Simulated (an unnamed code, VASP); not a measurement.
# Cross-check of H2CO (CH2O) between VASP and the unnamed code, part 2 of 2

Wanted: the spread between two codes on one cell, functional and k mesh.

VASP 6.6.1 and the unnamed code.

So far. Step 2 (VASP: single point, PBE): The run ends at a pressure of -0.06 GPa, with forces up to 0.10 eV/Å.

### 6. VASP: single point, PBE with D3(BJ) (continued)

Level of this step: PBE with D3(BJ); plane waves and PAW (Al, As, C, O, H) (VASP).

Numbers of over 12 decimals in the logs are rounded to 6 here.

From OUTCAR (step 6):

```text
 Edisp (eV)   -3.80317

  Total      -2.96945    -5.71380    -3.26107     0.00227     3.46374    -0.00215
  in kB      -4.07447    -7.84006    -4.47461     0.00311     4.75270    -0.00294
  external pressure =       -5.46 kB  Pullay stress =        0.00 kB

 POSITION                                       TOTAL-FORCE (eV/Angst)
 -----------------------------------------------------------------------------------
      2.00140      2.83040      7.81000        -0.012262     -1.049299      1.324425
      6.00419      2.83040      7.81000         0.012286     -1.049296      1.324469
      4.00279      0.00000      9.81139         0.000138      0.404436      0.205246
      0.00000      0.00000      9.81139        -0.000088      0.413298      0.258280
      6.02513      2.82720     11.93047        -0.005901      0.021597     -0.012860
      1.98042      2.82724     11.93034         0.007187      0.020158     -0.013694
      8.00538      5.42677     13.70232         0.000061     -0.016724     -0.110093
      4.00332      5.24268     13.43648         0.001458     -0.032712     -0.109834
      4.00279      1.41520      7.81000         0.000031      0.318429     -1.248796
      0.00000      1.41520      7.81000        -0.000063      0.323509     -1.248323
      6.00419      4.24560      9.81139        -0.002158      0.253595     -0.047866
      2.00140      4.24560      9.81139         0.002245      0.253642     -0.048707
      8.00556      1.38027     11.86691         0.000021      0.007189     -0.035333
      4.00290      1.41982     11.85129         0.001245     -0.003061     -0.009913
[...]
-----------------------------------------------------------------------------------
    total drift:                               -0.000397     -0.020529     -0.011196

  FREE ENERGIE OF THE ION-ELECTRON SYSTEM (eV)
  ---------------------------------------------------
  free  energy   TOTEN  =       -96.0028179858 eV

  energy  without entropy=      -95.9976216924  energy(sigma->0) =      -96.00021984

[... 3 further parts left out ...]
[key lines of the parts left out:]
E-fermi :  -1.3684
```

### 7. The unnamed code: single point, PBE with D3(BJ)

The same cell, functional, mesh and smearing now go to the unnamed code, which takes its cutoff from its data sets.

input.yaml

```yaml
crystal:
  lattice:
    - [8.0055801339, 0.0, 0.0]
    - [0.0, 5.6608, 0.0]
    - [0.0, 0.0, 25.7658851004]
  atoms:
    - { symbol: Al, position: [0.25, 0.5, 0.30311398] }
    - { symbol: Al, position: [0.75, 0.5, 0.30311398] }
    - { symbol: Al, position: [0.5, 0.0, 0.38079014] }
    - { symbol: Al, position: [0.0, 0.0, 0.38079014] }
    - { symbol: Al, position: [0.752616308, 0.4994340637, 0.4630334174] }
    - { symbol: Al, position: [0.2473796856, 0.4994421583, 0.4630283756] }
    - { symbol: Al, position: [0.9999754034, 0.9586580437, 0.531800701] }
    - { symbol: Al, position: [0.5000658172, 0.9261369108, 0.5214832881] }
    - { symbol: As, position: [0.5, 0.25, 0.30311398] }
    - { symbol: As, position: [0.0, 0.25, 0.30311398] }
    - { symbol: As, position: [0.75, 0.75, 0.38079014] }
    - { symbol: As, position: [0.25, 0.75, 0.38079014] }
    - { symbol: As, position: [0.9999979834, 0.2438303752, 0.4605667193] }
    - { symbol: As, position: [0.5000134188, 0.2508154269, 0.4599605047] }
    - { symbol: As, position: [0.2498829396, 0.7138902017, 0.5464924257] }
    - { symbol: As, position: [0.7501698096, 0.713728835, 0.546532368] }
    - { symbol: C, position: [0.9999597861, 0.0505660364, 0.6417039875] }
    - { symbol: O, position: [0.0001924982, 0.1316451532, 0.5966882215] }
    - { symbol: H, position: [0.9995028153, 0.8581359355, 0.6490153317] }
    - { symbol: H, position: [0.0002637401, 0.1748690424, 0.6747093552] }
hamiltonian:
  xc: pbe
  pseudopotentials: { kind: paw }
  dispersion: d3bj
kpoints:
  mp_grid: { grid: [2, 3, 1] }
scf:
  occupations: { method: gaussian, width: 0.05 }
  n_extra_bands: 9
efield:
  axis: 3
  dipole_correction: true
  ramp_width: 0.04
output:
  forces: true
  eigenvalues: true
```

Command:

```bash
$ dft run input.yaml --threads 8 --pin off --max-ram 18432MiB --backend cpu --events-out ev --progress --plain --runs-dir out
```

The program printed:

```text
[...]
Crystal: 20 atoms, lattice volume = 1167.658 Å³
Basis set: ecut = 420 eV, 22899 PW (Γ), exchange–correlation on 108×80×360 points (8 copies of the dense FFT grid, shifted against one another)
Bands: 87, of which v1, the nominal top of the filled ones, is band 78 counted from 1 (77 counted from 0)
Symmetry: 1 space group operations
[...]
k-point 1: bands = [... 74 lower, -1.2027, -1.0430, -0.6651, -0.6083, -0.3774, 0.4859, 0.6566, 1.3787, ... 5 higher]
  k-point 2: bands = [... 74 lower, -1.4081, -1.3308, -0.7444, -0.7351, -0.4638, 0.7157, 0.7534, 1.4881, ... 5 higher]
  k-point 3: bands = [... 74 lower, -1.2774, -1.1855, -0.5969, -0.5776, -0.4094, 0.6224, 0.6319, 1.6254, ... 5 higher]
[key lines of the parts left out:]
SCF converged after 21 iterations
Free energy (F): -44004.533939 eV
Fermi energy:    -0.512235 eV
Dipole field:    D = 0.062249 V/Å  (p = 0.401686 e·Å, saw-weighted, corrected)
Work function:   Φ+ = 3.1745 eV   Φ− = 4.7784 eV
```

The job ended after 9.9 s (8 threads of Arm Neoverse V1, shared host; peak memory 2 GiB; 76 s of CPU time).

### 8. Side by side

What differs besides the data sets and the points named for the pairs above, as far as they apply: the data sets hold 156 valence electrons in the unnamed code (default PAW (the set named soft_2) files) and 76 in VASP. Total energies have different zeros and are not compared.

The two programs side by side:

```csv
quantity,unnamed code,VASP,difference
gap on the k mesh (eV),0.114,0.111,+0.003
```

Forces on 10 of the 20 atoms, picked by the larger force of the two programs (eV/Å; atoms numbered as in POSCAR):

```
atom        unnamed x, y, z           VASP x, y, z
 Al1  -0.013, -1.059, 1.343  -0.012, -1.049, 1.324
 Al2   0.013, -1.059, 1.343   0.012, -1.049, 1.324
 Al3    0.000, 0.406, 0.203    0.000, 0.404, 0.205
 Al4    0.000, 0.414, 0.255    0.000, 0.413, 0.258
 As9   0.000, 0.328, -1.244   0.000, 0.318, -1.249
As10   0.000, 0.332, -1.244   0.000, 0.324, -1.248
As11  -0.002, 0.254, -0.051  -0.002, 0.254, -0.048
As12   0.003, 0.254, -0.052   0.002, 0.254, -0.049
 C17   0.001, 0.099, -0.337   0.001, -0.012, 0.001
 O18   0.000, -0.046, 0.414    0.000, 0.062, 0.007
```

The forces differ by 72 meV/Å r.m.s., which is 18.1 % of the r.m.s. force of 0.40 eV/Å (both taken over all components).

### 9. Looking for the cause

The difference is large enough to ask for its cause, so further runs change the set-up of one program at a time, as the table lists.

```
                                        run  r.m.s. force difference (% of the r.m.s. force)
                                   as above                                               18
  unnamed's larger PAW set (cutoff 1050 eV)                                               18
norm-conserving potentials (cutoff 1240 eV)                                               19
```

Wall times of the further runs, in the table's order: the unnamed code 42 s and the unnamed code 35 s, on 8 threads of Arm Neoverse V1, shared host.

### 10. Results

- r.m.s. force difference (single point, PBE): 202 meV/Å
- r.m.s. force difference (single point, PBE with D3(BJ)): 18 % of the r.m.s. force

**Reading.** The r.m.s. force difference is 202 meV/Å (single point, PBE), beyond the 12 meV/Å picked in this series as the mark of a large difference. For single point, PBE: no further run halves the r.m.s. force difference; only the unnamed code's side was varied, and the unnamed code's runs with other potentials lie closer to each other than to VASP, which for this quantity points to VASP's side; this was not tested here. For single point, PBE with D3(BJ): no further run halves the r.m.s. force difference; only the unnamed code's side was varied, and the unnamed code's runs with other potentials lie closer to each other than to VASP, which for this quantity points to VASP's side; this was not tested here. Differences of this kind measure data sets and numerical settings, not the functional's error against experiment.

[Lines on the potential files, build, host, timing and source positions are cut from VASP's logs without a mark.]

[Logs are printed without paths, hosts, clocks, repeated set-up lines and the standing remarks that a program may print on its own settings, such as how far it seeks lower states.]

[Hosts, paths, dates, database ids (printed as entryN), source tags and the programs' standing remarks are cut or masked in the printed files.]
